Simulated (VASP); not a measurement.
# BaAs2Ru2 (I4/mmm) in VASP: single point with PBEsol

Aim: the single point of BaAs2Ru2 with PBEsol.

All numbers are computed with VASP 6.6.1; they aren't measurements. Logs are shortened: lines on timing, memory, paths and dates and some standing lists are left out, and cuts for length are marked.

## Step 1: The cell of the first run

It takes space group I4/mmm (No. 139, tetragonal). Conventional cell: a = 4.142 Å, b = 4.142 Å, c = 12.059 Å, α = 90.00°, β = 90.00°, γ = 90.00°. Within 4.5 Å of Ba (site symmetry 4/mmm) lie 10 As at 3.43 to 4.24 Å and 8 Ru at 3.66 Å and 4 Ba at 4.14 Å. Within 3.2 Å of As (site symmetry 4mm) lie 4 Ru at 2.41 Å. Ru (site symmetry -4m2) has 4 As at 2.41 Å and 4 Ru at 2.93 Å within 3.2 Å.

## Step 2: Single point, PBEsol

Contents of INCAR:

```
PREC = Accurate
ENCUT = 520
EDIFF = 1E-6
ISMEAR = 0
SIGMA = 0.1
LREAL = False
LASPH = True
NELM = 60
ALGO = Fast
ISIF = 2
LWAVE = False
LCHARG = False
GGA = PS
NBANDS = 32
```

Contents of KPOINTS:

```
regular mesh
0
Gamma
  12 12 12
```

Contents of POSCAR:

```
BaAs2Ru2
1.0
   -2.0711868256      2.0711868256      6.0293923163
    2.0711868256     -2.0711868256      6.0293923163
    2.0711868256      2.0711868256     -6.0293923163
Ba As Ru
1 2 2
Direct
    0.0000000000      0.0000000000      0.0000000000
    0.6480117217      0.6480117217      0.0000000000
    0.3519882783      0.3519882783      0.0000000000
    0.7500000000      0.2500000000      0.5000000000
    0.2500000000      0.7500000000      0.5000000000
```

Potentials or basis: VASP PAW PBE potentials, release 64 (Ba_sv, As, Ru_pv).

On the command line:

```console
$ cat potpaw_PBE.64/Ba_sv/POTCAR potpaw_PBE.64/As/POTCAR potpaw_PBE.64/Ru_pv/POTCAR > POTCAR
$ mpirun -np 1 vasp_std > vasp.out
```

OUTCAR:

```text
PREC = Accurate
   ENCUT = 520
   EDIFF = 1E-6
   ISMEAR = 0
   LREAL = False
   LASPH = True
   NELM = 60
   ISIF = 2
   GGA = PS

 ion  position               nearest neighbor table
   1  0.000  0.000  0.000-   2 3.43   2 3.43   2 3.43   3 3.43   2 3.43   3 3.43   3 3.43   3 3.43
                             5 3.66   4 3.66   5 3.66   4 3.66   4 3.66   4 3.66   5 3.66   5 3.66
   2  0.648  0.648  0.000-   5 2.41   4 2.41   4 2.41   5 2.41   1 3.43   1 3.43   1 3.43   1 3.43

   3  0.352  0.352  0.000-   4 2.41   5 2.41   5 2.41   4 2.41   1 3.43   1 3.43   1 3.43   1 3.43

   4  0.750  0.250  0.500-   3 2.41   2 2.41   3 2.41   2 2.41   5 2.93   5 2.93   5 2.93   5 2.93
                             1 3.66   1 3.66   1 3.66   1 3.66
   5  0.250  0.750  0.500-   3 2.41   2 2.41   3 2.41   2 2.41   4 2.93   4 2.93   4 2.93   4 2.93
                             1 3.66   1 3.66   1 3.66   1 3.66

  LATTYP: Found a body centered tetragonal cell.
 ALAT       =     4.1423736512
 C/A-ratio  =     2.9110808556

  Lattice vectors:

 A1 = (  -2.0711868256,   2.0711868256,   6.0293923163)
 A2 = (   2.0711868256,  -2.0711868256,   6.0293923163)
 A3 = (   2.0711868256,   2.0711868256,  -6.0293923163)

Analysis of symmetry for initial positions (statically):
=====================================================================
 Subroutine PRICEL returns:
 Original cell was already a primitive cell.

 Routine SETGRP: Setting up the symmetry group for a
 body centered tetragonal supercell.

 Subroutine GETGRP returns: Found 16 space group operations
 (whereof 16 operations were pure point group operations)
 out of a pool of 16 trial point group operations.

The static configuration has the point symmetry D_4h.

Analysis of symmetry for dynamics (positions and initial velocities):
=====================================================================
 Subroutine PRICEL returns:
 Original cell was already a primitive cell.

 Routine SETGRP: Setting up the symmetry group for a
 body centered tetragonal supercell.

 Subroutine GETGRP returns: Found 16 space group operations
 (whereof 16 operations were pure point group operations)
 out of a pool of 16 trial point group operations.

The dynamic configuration has the point symmetry D_4h.

 Subroutine INISYM returns: Found 16 space group operations
 (whereof 16 operations are pure point group operations),
 and found     1 'primitive' translations

----------------------------------------------------------------------------------------

                                     Primitive cell

  volume of cell :     103.4599

  direct lattice vectors                    reciprocal lattice vectors
    -2.071186826  2.071186826  6.029392316     0.000000000  0.241407484  0.082927097
     2.071186826 -2.071186826  6.029392316     0.241407484  0.000000000  0.082927097
     2.071186826  2.071186826 -6.029392316     0.241407484  0.241407484  0.000000000

  length of vectors
     6.703223213  6.703223213  6.703223213     0.255253749  0.255253749  0.341401738

  position of ions in fractional coordinates (direct lattice)
     0.000000000  0.000000000  0.000000000
     0.648011722  0.648011722  0.000000000
     0.351988278  0.351988278  0.000000000
     0.750000000  0.250000000  0.500000000
     0.250000000  0.750000000  0.500000000

  ion indices of the primitive-cell ions
   primitive index   ion index
                 1           1
                 2           2
                 3           3
                 4           4
                 5           5

----------------------------------------------------------------------------------------

 KPOINTS: regular mesh

Automatic generation of k-mesh.
 Grid dimensions read from file:
 generate k-points for:   12   12   12

 Generating k-lattice:

  Cartesian coordinates                     Fractional coordinates (reciprocal lattice)
     0.000000000  0.020117290  0.006910591     0.083333333  0.000000000  0.000000000
     0.020117290  0.000000000  0.006910591     0.000000000  0.083333333  0.000000000
     0.020117290  0.020117290  0.000000000     0.000000000  0.000000000  0.083333333

  Length of vectors
     0.021271146  0.021271146  0.028450145

  Shift w.r.t. Gamma in fractional coordinates (k-lattice)
     0.000000000  0.000000000  0.000000000

 Subroutine IBZKPT returns following result:
 ===========================================

 Found    163 irreducible k-points:

 Following reciprocal coordinates:
            Coordinates               Weight
  0.000000  0.000000  0.000000      1.000000
  0.083333  0.000000 -0.000000      8.000000
  0.166667  0.000000 -0.000000      8.000000
  0.250000  0.000000 -0.000000      8.000000
  0.333333  0.000000  0.000000      8.000000
  0.416667  0.000000  0.000000      8.000000
[... 16 lines left out ...]
  0.500000  0.166667 -0.000000     16.000000
 -0.416667  0.166667  0.000000     16.000000
 [... further k-points ...]
   k-points           NKPTS =    163   k-points in BZ     NKDIM =    163   number of bands    NBANDS=     32
   number of dos      NEDOS =    301   number of ions     NIONS =      5
   total plane-waves  NPLWV = 125000
   dimension x,y,z NGX =    50 NGY =   50 NGZ =   50
   dimension x,y,z NGXF=   100 NGYF=  100 NGZF=  100
   ions per type =               1   2   2
   NGX,Y,Z   is equivalent  to a cutoff of  12.40, 12.40, 12.40 a.u.
   NGXF,Y,Z  is equivalent  to a cutoff of  24.80, 24.80, 24.80 a.u.
 SYSTEM =  unknown system
   PREC   = accura    normal or accurate (medium, high low for compatibility)
   ISTART =      0    job   : 0-new  1-cont  2-samecut
   ICHARG =      2    charge: 1-file 2-atom 10-const
   ISPIN  =      1    spin polarized calculation?
   LNONCOLLINEAR =      F non collinear calculations
   LSORBIT =      F    spin-orbit coupling
   LASPH  =      T    aspherical Exc in radial PAW
   ENCUT  =  520.0 eV  38.22 Ry    6.18 a.u.  12.46 12.46 12.46*2*pi/ulx,y,z
   NELM   =     60;   NELMIN=  2; NELMDL= -5     # of ELM steps
   EDIFF  = 0.1E-05   stopping-criterion for ELM
   LREAL  =      F    real-space projection
   EDIFFG = 0.1E-04   stopping-criterion for IOM
   NSW    =      0    number of steps for IOM
   IBRION =     -1    ionic relax: 0-MD 1-quasi-New 2-CG
   NFREE  =      0    steps in history (QN), initial steepest desc. (CG)
   ISIF   =      2    stress and relaxation
   ISYM   =      2    0-nonsym 1-usesym 2-fastsym
   POTIM  = 0.5000    time-step for ionic-motion
   TEBEG  =    0.0;   TEEND  =   0.0 temperature during run
   PSTRESS=    0.0 pullay stress
   NELECT =      48.0000    total number of electrons
   NUPDOWN=      -1.0000    fix difference up-down
   EMIN   =  10.00;   EMAX   =-10.00  energy-range for DOS
   EFERMI =   0.00;   METHOD = LEGACY
   ISMEAR =     0;   SIGMA  =   0.10  broadening in eV -4-tet -1-fermi 0-gaus
   EFERMI_NEDOS =   21; number of points for ismear=-14 and -15
   IALGO  =     68    algorithm
   IMIX   =      4    mixing-type and parameters
     AMIX     =   0.40;   BMIX     =  1.00
     AMIX_MAG =   1.60;   BMIX_MAG =  1.00
  volume/ion in A,a.u.               =      20.69       139.64
  Fermi-wavevector in a.u.,A,eV,Ry     =   1.267354  2.394951 21.853484  1.606186
  Thomas-Fermi vector in A             =   2.400506
   LORBIT       =      0    0 simple, 1 ext, 2 COOP (PROOUT), +10 PAW based schemes
   GGA     = PS    functional components
   LHFCALC =     F    Hartree Fock is set to
   AEXX    =    0.0000 exact exchange contribution
   IVDW    =     0    specifies the selected vdW correction
   LEPSILON=     F    determine dielectric tensor
   LRPA    =     F    only Hartree local field effects (RPA)
 non-spin polarized calculation
 RMM-DIIS sequential band-by-band and
 Gauss-broadening in eV      SIGMA  =   0.10
  energy-cutoff  :      520.00
  volume of cell :      103.46
 maximum number of plane-waves:      2823
 NGX is ok and might be reduce to    50
   NGX = 25   NGY = 25   NGZ = 25

 number of electron      48.0000005 magnetization

 Free energy of the ion-electron system (eV)
  ---------------------------------------------------
  ext. energy  EPLUGINS =         0.00000000
  ---------------------------------------------------
  free energy    TOTEN  =       -36.08076560 eV

  energy without entropy =      -36.07275607  energy(sigma->0) =      -36.07676083

 E-fermi :   6.7291     XC(G=0): -11.0694

 val. band max:        6.7242548430   @ k =   0.5000   0.5000   0.2500
 cond. band min:       6.7328614105   @ k =  -0.2500  -0.3333   0.2500
 fundamental gap:      0.0086065675
 Fermi energy:         6.7291380654

 k-point     1 :       0.0000    0.0000    0.0000
  band No.  band energies     occupation
      1     -35.7599      2.00000
      2     -35.7599      2.00000
      3     -35.5329      2.00000
      4     -35.5329      2.00000
      5     -35.4797      2.00000
      6     -35.4192      2.00000
[... 24 lines left out ...]
     31      11.2897      0.00000
     32      11.3768      0.00000

 k-point     2 :       0.0833    0.0000   -0.0000
  band No.  band energies     occupation
      1     -35.7567      2.00000
      2     -35.7561      2.00000
      3     -35.5374      2.00000
      4     -35.5368      2.00000
      5     -35.4787      2.00000
      6     -35.4202      2.00000
[... 24 lines left out ...]
     31      11.5085      0.00000
     32      11.7855      0.00000
[... 733 lines left out ...]
     31      11.2060      0.00000
     32      11.5804      0.00000

 k-point    24 :      -0.4167    0.1667    0.0000
  band No.  band energies     occupation
      1     -35.7473      2.00000
      2     -35.6969      2.00000
      3     -35.6068      2.00000
      4     -35.5555      2.00000
      5     -35.4557      2.00000
      6     -35.4421      2.00000
[... 24 lines left out ...]
     31      11.2374      0.00000
     32      11.7101      0.00000

 [... further k-points ...]

------------------------ aborting loop because EDIFF is reached ----------------------------------------

  FORCE on cell =-STRESS in cart. coord.  units (eV):
  Direction    XX          YY          ZZ          XY          YZ          ZX
  --------------------------------------------------------------------------------------
  -------------------------------------------------------------------------------------
  Total        0.4950547      0.4950547      0.4587204      0.0000000     -0.0000000      0.0000000
  in kB        7.6664043      7.6664043      7.1037313      0.0000000     -0.0000000      0.0000000
  external PRESSURE =       7.4788466 kB  Pullay stress =       0.0000000 kB

 VOLUME and BASIS-vectors are now :
 -----------------------------------------------------------------------------
  energy-cutoff  :      520.00
  volume of cell :      103.46
      direct lattice vectors                 reciprocal lattice vectors
    -2.071186826  2.071186826  6.029392316     0.000000000  0.241407484  0.082927097
     2.071186826 -2.071186826  6.029392316     0.241407484  0.000000000  0.082927097
     2.071186826  2.071186826 -6.029392316     0.241407484  0.241407484  0.000000000

 POSITION                                       TOTAL-FORCE (eV/Angst)
 -----------------------------------------------------------------------------------
      0.00000      0.00000      0.00000         0.000000      0.000000      0.000000
      0.00000      0.00000      7.81423        -0.000000     -0.000000     -0.005858
      0.00000      0.00000      4.24455         0.000000      0.000000      0.005858
      0.00000      2.07119      3.01470         0.000000      0.000000     -0.000000
      2.07119      0.00000      3.01470         0.000000      0.000000      0.000000
 -----------------------------------------------------------------------------------
    total drift:                               -0.000000      0.000000      0.000000

  FREE ENERGIE OF THE ION-ELECTRON SYSTEM (eV)
  ---------------------------------------------------
  free  energy   TOTEN  =       -36.0807655959 eV

  energy  without entropy=      -36.0727560687  energy(sigma->0) =      -36.07676083
```

Wall time 18 min (1 thread of AMD EPYC 9R14 (Zen 4), shared host); peak memory 0.7 GiB.

Results:

* Free energy: -36.0808 eV
* Pressure: 0.7 GPa
* Largest force: 0.006 eV/Å
* Band gap on the k mesh: zero (bands 24 and 25 overlap by 1.16 eV)

Forces in eV/Å, atoms in the order of the input:
```
Ba   0.000  0.000  0.000
As   0.000  0.000 -0.006
As   0.000  0.000  0.006
Ru   0.000  0.000  0.000
Ru   0.000  0.000  0.000
```

Caveat: the PAW data sets were made with another functional, which shifts forces and pressure a little; spin-orbit coupling is left out, which moves the levels of the heavy elements.
